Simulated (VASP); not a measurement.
Input of a VASP 6.6.1 run:

INCAR

```
ALGO = Normal ; EDIFF = 1E-6
ENCUT = 520 ; GGA = PS
ISIF = 2 ; ISMEAR = 1
LASPH = True ; LCHARG = False
LREAL = False ; LWAVE = False
NBANDS = 18 ; NELM = 60
PREC = Accurate ; SIGMA = 0.15
```

Contents of KPOINTS:

```
k-points
0
Gamma
  6 6 6
```

The input POSCAR:

```
YCu
1.0
    3.4164600000     -0.0493500000      0.0163300000
   -0.0493500000      3.4368700000     -0.0201600000
    0.0163300000     -0.0201600000      3.4797300000
Y Cu
1 1
Direct
    0.0068400000      0.0034200000      0.0046600000
    0.5224200000      0.5109400000      0.5095600000
```

Potentials or basis: VASP PAW PBE potentials, release 64 (Y_sv, Cu).

The run is started by

```bash
$ cat potpaw_PBE.64/Y_sv/POTCAR potpaw_PBE.64/Cu/POTCAR > POTCAR
$ mpirun -np 1 vasp_std > vasp.out
```

Task: Estimate the pressure.

Result: -1.0 GPa.

Task: Predict the largest force.

Result: 0.184 eV/Å.

Task: What does it give for the band gap on the k mesh?

Result: Zero (band 11 reaches 5.36 eV, above the bottom of band 12 at 3.11 eV).

Stress tensor (GPa, compression positive):
```
-0.23  0.96 -0.23
 0.96 -0.82  0.40
-0.23  0.40 -1.91
```

Caveat: the PAW data sets were made with another functional, which shifts forces and pressure a little.

The PBEsol single point behind this (2 atoms in its input) needed 95 s on one MPI rank of Intel Xeon 6975P-C. The host was shared with other jobs.
